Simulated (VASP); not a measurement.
# What goes wrong when PrBi is relaxed with a bad input

Aim: see how common mistakes in a VASP relaxation show up, on PrBi. The starting structure is a measured crystal structure from the Crystallography Open Database.

Main program and level: VASP 6.6.1; Kohn-Sham DFT with plane waves and PAW; PBEsol.

The database entry behind the starting cell differs from later determinations by our own check (0.1 to 0.3 % short, probably kX units), so it need not match the best structure at ambient conditions.

## (1) The starting structure

The structure is cubic, space group Fm-3m (No. 225). The conventional cell has a = 6.448 Å, b = 6.448 Å, c = 6.448 Å, α = 90.00°, β = 90.00°, γ = 90.00°. Bi has 6 Pr at 3.22 Å nearest. Nearest to Pr lie 6 Bi at 3.22 Å. Farther neighbours are not listed.

As a file:

```cif
data_structure
_symmetry_space_group_name_H-M 'P 1'
_symmetry_Int_Tables_number 1
_cell_length_a 4.5594
_cell_length_b 4.5594
_cell_length_c 4.5594
_cell_angle_alpha 60.000
_cell_angle_beta 60.000
_cell_angle_gamma 60.000
_cell_volume 67.02
loop_
_atom_site_label
_atom_site_type_symbol
_atom_site_fract_x
_atom_site_fract_y
_atom_site_fract_z
_atom_site_occupancy
Bi1 Bi 0.50000 0.50000 0.50000 1
Pr2 Pr 0.00000 0.00000 0.00000 1
```

## (2) Reference relaxation

File INCAR:

```
SYSTEM = PrBi
PREC = Accurate
ENCUT = 450
EDIFF = 1E-06
NELM = 150
ISMEAR = 1
SIGMA = 0.15
LREAL = .FALSE.
ALGO = Normal
GGA = PS
NBANDS = 21
ISPIN = 2
MAGMOM = 0 2
LMAXMIX = 6
AMIX = 0.2
BMIX = 1E-04
AMIX_MAG = 0.8
BMIX_MAG = 1E-04
LORBIT = 11
LWAVE = .FALSE.
LCHARG = .FALSE.
KPAR = 2
IBRION = 2
NSW = 50
ISIF = 3
EDIFFG = -0.01
```

File POSCAR:

```
PrBi
1.0
    0.0000000000      3.2240000000      3.2240000000
    3.2240000000      0.0000000000      3.2240000000
    3.2240000000      3.2240000000      0.0000000000
Bi Pr
1 1
Direct
    0.5000000000      0.5000000000      0.5000000000
    0.0000000000      0.0000000000      0.0000000000
```

File KPOINTS:

```
Automatic mesh
0
Gamma
12 12 12
0 0 0
```

PAW data sets: Bi_d and Pr (PBE family, release 64).

The run is started by

```sh
> mpirun -np 2 vasp_std
```

The log of the run:

```text
[banner, memory and clock lines left out]
running    2 mpi-ranks, on    1 nodes
 distrk:  each k-point on    1 cores,    2 groups
 distr:  one band on    1 cores,    1 groups

 POSCAR found type information on POSCAR BiPr
 POSCAR found :  2 types and       2 ions
|                                                                             |
|               ----> ADVICE to this user running VASP <----                  |
|                                                                             |
|     You enforced a specific xc type in the INCAR file but a different       |
|     [... a line on the potential file left out ...]
|     I HOPE YOU KNOW WHAT YOU ARE DOING!                                     |
|                                                                             |

 LDA part: xc-table for (Slater+PW92), standard interpolation
 POSCAR, INCAR and KPOINTS ok, starting setup
 FFT: planning ... GRIDC
 FFT: planning ... GRID_SOFT
 FFT: planning ... GRID
 WAVECAR not read
 entering main loop
       N       E                     dE             d eps       ncg     rms          rms(c)
DAV:   1     0.279972623962E+03    0.27997E+03   -0.11665E+04  6552   0.223E+03
DAV:   2     0.216371991468E+02   -0.25834E+03   -0.25135E+03  7899   0.427E+02
DAV:   3    -0.117306896398E+02   -0.33368E+02   -0.32251E+02  9266   0.180E+02
DAV:   4    -0.135490563560E+02   -0.18184E+01   -0.17465E+01 10907   0.378E+01
DAV:   5    -0.136599993147E+02   -0.11094E+00   -0.10687E+00 10370   0.659E+00    0.297E+01
DAV:   6    -0.165373659317E+02   -0.28774E+01   -0.70725E+01  8942   0.512E+01    0.596E+01
DAV:   7    -0.120469655203E+02    0.44904E+01   -0.32453E+01 10188   0.542E+01    0.263E+01
DAV:   8    -0.120870923021E+02   -0.40127E-01   -0.72820E-01  9797   0.470E+00    0.216E+01
DAV:   9    -0.119233052947E+02    0.16379E+00   -0.32103E-01 11138   0.607E+00    0.145E+01
DAV:  10    -0.119353355225E+02   -0.12030E-01   -0.10900E-01 11086   0.207E+00    0.103E+01
DAV:  11    -0.119418649812E+02   -0.65295E-02   -0.17917E-02 10701   0.996E-01    0.924E+00
DAV:  12    -0.119461410312E+02   -0.42760E-02   -0.57598E-03 10635   0.647E-01    0.930E+00
DAV:  13    -0.116954746343E+02    0.25067E+00   -0.22137E-01  9733   0.526E+00    0.101E+01
DAV:  14    -0.119310075223E+02   -0.23553E+00   -0.66929E-02  9219   0.216E+00    0.983E+00
[...]
DAV:  31    -0.119697902929E+02   -0.12885E-03   -0.83689E-06 10393   0.378E-02    0.913E-02
DAV:  32    -0.119700271046E+02   -0.23681E-03   -0.32498E-05  9709   0.744E-02    0.375E-02
DAV:  33    -0.119700638544E+02   -0.36750E-04   -0.59853E-06  8296   0.294E-02    0.177E-02
DAV:  34    -0.119700541320E+02    0.97224E-05   -0.11101E-06  5146   0.235E-02    0.189E-02
DAV:  35    -0.119700705970E+02   -0.16465E-04   -0.16667E-06  4906   0.228E-02    0.491E-03
DAV:  36    -0.119700693313E+02    0.12657E-05   -0.25180E-07  3722   0.108E-02    0.640E-03
DAV:  37    -0.119700713291E+02   -0.19977E-05   -0.29381E-07  3514   0.106E-02    0.277E-03
DAV:  38    -0.119700719707E+02   -0.64169E-06   -0.21309E-07  3575   0.881E-03
   1 F= -.11970072E+02 E0= -.11966163E+02  d E =-.119701E+02  mag=     2.0163
 curvature:   0.00 expect dE= 0.000E+00 dE for cont linesearch  0.000E+00
 trial: gam= 0.00000 g(F)=  0.997E-63 g(S)=  0.652E-02 ort = 0.000E+00 (trialstep = 0.100E+01)
 search vector abs. value=  0.652E-02
 bond charge predicted
       N       E                     dE             d eps       ncg     rms          rms(c)
DAV:   1    -0.122757291483E+02   -0.30566E+00   -0.41792E+00  7510   0.326E+01    0.576E+00
DAV:   2    -0.120584202412E+02    0.21731E+00   -0.16024E+00  8910   0.158E+01    0.430E+00
DAV:   3    -0.119965089460E+02    0.61911E-01   -0.23922E-01  9507   0.803E+00    0.160E+00
DAV:   4    -0.119745617427E+02    0.21947E-01   -0.81529E-02  8063   0.347E+00    0.435E-01
DAV:   5    -0.119727675782E+02    0.17942E-02   -0.11689E-02 10016   0.123E+00    0.263E-01
DAV:   6    -0.119719410858E+02    0.82649E-03   -0.14610E-03 10110   0.350E-01    0.124E-01
DAV:   7    -0.119718143932E+02    0.12669E-03   -0.32138E-04 10408   0.164E-01    0.104E-01
DAV:   8    -0.119717856970E+02    0.28696E-04   -0.13540E-04 10288   0.121E-01    0.739E-02
DAV:   9    -0.119718068203E+02   -0.21123E-04   -0.88175E-05 11794   0.647E-02    0.501E-02
DAV:  10    -0.119718301086E+02   -0.23288E-04   -0.55377E-05 11000   0.663E-02    0.257E-02
DAV:  11    -0.119718305099E+02   -0.40132E-06   -0.59835E-06  8401   0.249E-02
   2 F= -.11971831E+02 E0= -.11968555E+02  d E =-.175854E-02  mag=     2.0103
 trial-energy change:   -0.001759  1 .order   -0.001985   -0.006518    0.002548
 step:   0.6867(harm=  0.7189)  dis= 0.00000  next Energy=   -11.972237 (dE=-0.216E-02)
 bond charge predicted
       N       E                     dE             d eps       ncg     rms          rms(c)
DAV:   1    -0.120037599705E+02   -0.31930E-01   -0.43216E-01  7204   0.105E+01    0.194E+00
DAV:   2    -0.119844353621E+02    0.19325E-01   -0.16146E-01  8714   0.621E+00    0.143E+00
DAV:   3    -0.119750039221E+02    0.94314E-02   -0.23849E-02  9704   0.233E+00    0.573E-01
DAV:   4    -0.119730171699E+02    0.19868E-02   -0.13027E-02  9557   0.140E+00    0.267E-01
DAV:   5    -0.119724282604E+02    0.58891E-03   -0.11872E-03  9879   0.545E-01    0.107E-01
DAV:   6    -0.119723271655E+02    0.10109E-03   -0.16949E-04  9134   0.126E-01    0.361E-02
DAV:   7    -0.119723050920E+02    0.22073E-04   -0.75893E-05 11687   0.689E-02    0.201E-02
DAV:   8    -0.119723032773E+02    0.18147E-05   -0.15517E-05 10205   0.389E-02    0.181E-02
DAV:   9    -0.119723044687E+02   -0.11915E-05   -0.10154E-05 10887   0.250E-02    0.644E-03
DAV:  10    -0.119723043757E+02    0.93047E-07   -0.94369E-07  4280   0.994E-03
   3 F= -.11972304E+02 E0= -.11968833E+02  d E =-.223240E-02  mag=     2.0123
 curvature:  -0.35 expect dE=-0.206E-06 dE for cont linesearch -0.206E-06
 trial: gam=-0.00935 g(F)=  0.107E-58 g(S)=  0.580E-06 ort = 0.615E-04 (trialstep = 0.937E+00)
 search vector abs. value=  0.152E-09
 reached required accuracy - stopping structural energy minimisation
```

Run time: 4.1 min. Hardware: 2 MPI ranks of AMD EPYC 9R14 (Zen 4), shared host; peak memory 0.58 GiB; 8.2 min of CPU time.

Lines that name or quote the potential files are left out of all logs, and their timing lines are given in words.

From OUTCAR (step 2):

```text
ion  position               nearest neighbor table
   1  0.500  0.500  0.500-   2 3.22   2 3.22   2 3.22   2 3.22   2 3.22   2 3.22
   2  0.000  0.000  0.000-   1 3.22   1 3.22   1 3.22   1 3.22   1 3.22   1 3.22

  LATTYP: Found a face centered cubic cell.
 ALAT       =     6.4480000000

 Subroutine GETGRP returns: Found 48 space group operations
 (whereof 48 operations were pure point group operations)

The static configuration has the point symmetry O_h .

 Found     72 irreducible k-points:

   k-points           NKPTS =     72   k-points in BZ     NKDIM =     72   number of bands    NBANDS=     21

   dimension x,y,z NGX =    32 NGY =   32 NGZ =   32
   dimension x,y,z NGXF=    64 NGYF=   64 NGZF=   64

   ENCUT  =  450.0 eV  33.07 Ry    5.75 a.u.   7.89  7.89  7.89*2*pi/ulx,y,z

   NELECT =      28.0000    total number of electrons

 k-points in reciprocal lattice and weights: Automatic mesh
   0.00000000  0.00000000  0.00000000       0.001
   0.08333333  0.00000000  0.00000000       0.005
   0.16666667  0.00000000  0.00000000       0.005
   0.25000000  0.00000000  0.00000000       0.005
   0.33333333  0.00000000  0.00000000       0.005
   0.41666667  0.00000000  0.00000000       0.005
   0.50000000  0.00000000  0.00000000       0.002
   0.08333333  0.08333333  0.00000000       0.003
   0.16666667  0.08333333  0.00000000       0.014
[...]
-0.33333333  0.50000000  0.16666667       0.007
  -0.25000000  0.50000000  0.25000000       0.003

 average (electrostatic) potential at core
       1-103.3786       2 -73.3799

 E-fermi :   6.1478

 spin component 1
 k-point     1 :       0.0000    0.0000    0.0000
  band No.  band energies     occupation
    ...
      9     -11.7223      1.00000
     10      -4.5368      1.00000
     11       5.7664      1.00095
     12       5.7664      1.00095
     13       5.7664      1.00095
     14       6.1567      0.45022
     15       6.1567      0.45022
     16       6.1567      0.45020
     17       6.4243     -0.01282
     18       7.4123     -0.00000
    ...

 k-point     2 :       0.0833    0.0000    0.0000
  band No.  band energies     occupation
    ...
     11       5.5561      1.00000
     12       5.6986      1.00010
     13       5.6986      1.00010
     14       6.1449      0.51620
     15       6.1450      0.51618
     16       6.1571      0.44780
     17       6.4162     -0.01485
     18       7.0237     -0.00000
     19       7.2453     -0.00000
     20       7.2453     -0.00000
    ...

 k-point     3 :       0.1667    0.0000    0.0000
  band No.  band energies     occupation
    ...
     11       4.8865      1.00000
     12       5.4769      1.00000
     13       5.4769      1.00000
     14       6.1179      0.66506
     15       6.1179      0.66504
     16       6.1583      0.44119
     17       6.3859     -0.02367
     18       6.6655     -0.00001
     19       6.8149     -0.00000
     20       6.8149     -0.00000
    ...

 k-point     4 :       0.2500    0.0000    0.0000
  band No.  band energies     occupation
    ...
     11       4.0347      1.00000
     12       5.1381      1.00000
     13       5.1381      1.00000
     14       6.0891      0.80465
     15       6.0891      0.80464
     16       6.1599      0.43224
     17       6.3469     -0.03406
     18       6.5734     -0.00023
     19       6.5761     -0.00020
     20       6.5761     -0.00020
    ...

 k-point     5 :       0.3333    0.0000    0.0000
  band No.  band energies     occupation
    ...
     11       3.2867      1.00000
     12       4.8117      1.00000
     13       4.8117      1.00000
     14       6.0670      0.89066
     15       6.0670      0.89066
     16       6.1615      0.42313
     17       6.3294     -0.03543
     18       6.4735     -0.00443
     19       6.4735     -0.00443
     20       6.5611     -0.00034
    ...

 k-point     6 :       0.4167    0.0000    0.0000
  band No.  band energies     occupation
    ...
     11       2.7779      1.00000
     12       4.5908      1.00000
     13       4.5908      1.00000
     14       6.0536      0.93229
     15       6.0536      0.93228
     16       6.1625      0.41738
     17       6.3277     -0.03535
     18       6.4313     -0.01122
     19       6.4313     -0.01122
     20       6.5663     -0.00029
    ...

  Total       -0.0028323     -0.0028323     -0.0028323      0.0000000      0.0000000     -0.0000000
  in kB       -0.0687262     -0.0687262     -0.0687262      0.0000000      0.0000000     -0.0000000
  external PRESSURE =      -0.0687262 kB  Pullay stress =       0.0000000 kB

  energy-cutoff  :      450.00
  volume of cell :       66.03
      direct lattice vectors                 reciprocal lattice vectors
     0.000000000  3.207972671  3.207972671    -0.155861677  0.155861677  0.155861677
     3.207972671  0.000000000  3.207972671     0.155861677 -0.155861677  0.155861677
     3.207972671  3.207972671  0.000000000     0.155861677  0.155861677 -0.155861677

 POSITION                                       TOTAL-FORCE (eV/Angst)
 -----------------------------------------------------------------------------------
      3.20797      3.20797      3.20797         0.000000      0.000000     -0.000000
      0.00000      0.00000      0.00000        -0.000000     -0.000000      0.000000
 -----------------------------------------------------------------------------------
    total drift:                                0.000000     -0.000000      0.000000

  FREE ENERGIE OF THE ION-ELECTRON SYSTEM (eV)
  ---------------------------------------------------
  free  energy   TOTEN  =       -11.9723043757 eV

  energy  without entropy=      -11.9618902977  energy(sigma->0) =      -11.96883302

 reached required accuracy - stopping structural energy minimisation

 total charge
# of ion       s       p       d       f       tot
--------------------------------------------------
    1        1.434   1.732   9.884   0.000  13.051
    2        1.948   5.338   0.511   2.131   9.927
--------------------------------------------------
tot          3.382   7.070  10.395   2.131  22.978

 magnetization (x)
# of ion       s       p       d       f       tot
--------------------------------------------------
    1       -0.004  -0.073   0.004   0.000  -0.074
    2       -0.014  -0.041   0.023   1.967   1.935
--------------------------------------------------
tot         -0.019  -0.114   0.027   1.967   1.862

[... 6 further parts left out ...]
```

The cell holds one magnetic atom, so no antiferromagnetic order fits into it. Without U or exact exchange the f electrons of Pr come out too delocalised, which can shrink the cell and pin f bands at the Fermi level. The PAW data sets were made with PBE, which is usual practice but a small mismatch for other functionals. The run keeps the 48 symmetry operations of its start, so it cannot find a distortion of lower symmetry.

The reference relaxation ends at 33.014 Å³ an atom.

## (3) Relaxation with a functional's name that the tag doesn't take

A slip made on purpose: a functional's name that the tag doesn't take. Against step 2 the input has GGA = PBESOL (also changed: NELM).

Edit INCAR of step 2 so:

```diff
@@ -4,3 +4,3 @@
 EDIFF = 1E-06
-NELM = 150
+NELM = 60
 ISMEAR = 1
@@ -9,3 +9,3 @@
 ALGO = Normal
-GGA = PS
+GGA = PBESOL
 NBANDS = 21
```

POSCAR is that of step 2.

KPOINTS is that of step 2.

The run is started by

```sh
> mpirun -np 2 vasp_std
```

The log of the run:

```text
[banner, memory and clock lines left out]
running    2 mpi-ranks, on    1 nodes
[...]
|                                                                             |
|     EEEEEEE  RRRRRR   RRRRRR   OOOOOOO  RRRRRR      ###     ###     ###     |
|     E        R     R  R     R  O     O  R     R     ###     ###     ###     |
|     E        R     R  R     R  O     O  R     R     ###     ###     ###     |
|     EEEEE    RRRRRR   RRRRRR   O     O  RRRRRR       #       #       #      |
|     E        R   R    R   R    O     O  R   R                               |
|     E        R    R   R    R   O     O  R    R      ###     ###     ###     |
|     EEEEEEE  R     R  R     R  OOOOOOO  R     R     ###     ###     ###     |
|                                                                             |
|     Error: One of the selected functionals does not exist.                  |
|                                                                             |
|       ---->  I REFUSE TO CONTINUE WITH THIS SICK JOB ... BYE!!! <----       |
|                                                                             |

1
1
```

The job ended after 2.8 s (2 MPI ranks).

VASP stopped with this message: “Error: One of the selected functionals does not exist”.

## (4) Relaxation with too few electronic steps

A slip made on purpose: too few electronic steps. Against step 2 the input has NELM = 4 (also changed: NSW).

Edit INCAR of step 3 so:

```diff
@@ -4,3 +4,3 @@
 EDIFF = 1E-06
-NELM = 60
+NELM = 4
 ISMEAR = 1
@@ -9,3 +9,3 @@
 ALGO = Normal
-GGA = PBESOL
+GGA = PS
 NBANDS = 21
@@ -23,3 +23,3 @@
 IBRION = 2
-NSW = 50
+NSW = 30
 ISIF = 3
```

POSCAR is that of step 3.

KPOINTS is that of step 3.

The run is started by

```sh
> mpirun -np 2 vasp_std
```

The log of the run:

```text
[banner, memory and clock lines left out]
running    2 mpi-ranks, on    1 nodes
[...]
[... a notice as in an earlier step ...]

 LDA part: xc-table for (Slater+PW92), standard interpolation
 POSCAR, INCAR and KPOINTS ok, starting setup
[...]
entering main loop
       N       E                     dE             d eps       ncg     rms          rms(c)
[... 4 cycles as in an earlier step ...]
|                                                                             |
|           W    W    AA    RRRRR   N    N  II  N    N   GGGG   !!!           |
|           W    W   A  A   R    R  NN   N  II  NN   N  G    G  !!!           |
|           W    W  A    A  R    R  N N  N  II  N N  N  G       !!!           |
|           W WW W  AAAAAA  RRRRR   N  N N  II  N  N N  G  GGG   !            |
|           WW  WW  A    A  R   R   N   NN  II  N   NN  G    G                |
|           W    W  A    A  R    R  N    N  II  N    N   GGGG   !!!           |
|                                                                             |
[...]
|     EEEEE    RRRRRR   RRRRRR   O     O  RRRRRR       #       #       #      |
|     E        R   R    R   R    O     O  R   R                               |
|     E        R    R   R    R   O     O  R    R      ###     ###     ###     |
|     EEEEEEE  R     R  R     R  OOOOOOO  R     R     ###     ###     ###     |
|                                                                             |
|     Orbital orthonormalization failed in the inversion of matrix            |
|     LAPACK: Routine ZPOTRF failed! kpoint: 1 spin: 1                        |
|                                                                             |
|     Possible solutions for this issue are:                                  |
|     - Please check whether the atoms are too close to each other.           |
|     - Decreasing POTIM might help during relaxations or MDs.                |
|     - Deleting CHGCAR or WAVECAR if incompatible with the structure.        |
|     - Try calculating without symmetrizing (ISYM = 0 or ISYM = -1).         |
|     - As last resort: using a different PAW for some of the atoms.          |
|                                                                             |
|       ---->  I REFUSE TO CONTINUE WITH THIS SICK JOB ... BYE!!! <----       |
|                                                                             |

1
1
```

The job ended after 19 s (2 MPI ranks).

VASP stopped with this message: “Orbital orthonormalization failed in the inversion of matrix LAPACK: Routine ZPOTRF failed! kpoint: 1 spin: 1”.

[end of part 1 of 2]

[Lines on the potential files, build, host, timing and source positions are cut from VASP's logs without a mark.]

[Logs are printed without paths, hosts, clocks, repeated set-up lines and the standing remarks that a program may print on its own settings, such as how far it seeks lower states.]

[Hosts, paths, dates, database ids (printed as entryN), source tags and the programs' standing remarks are cut or masked in the printed files.]
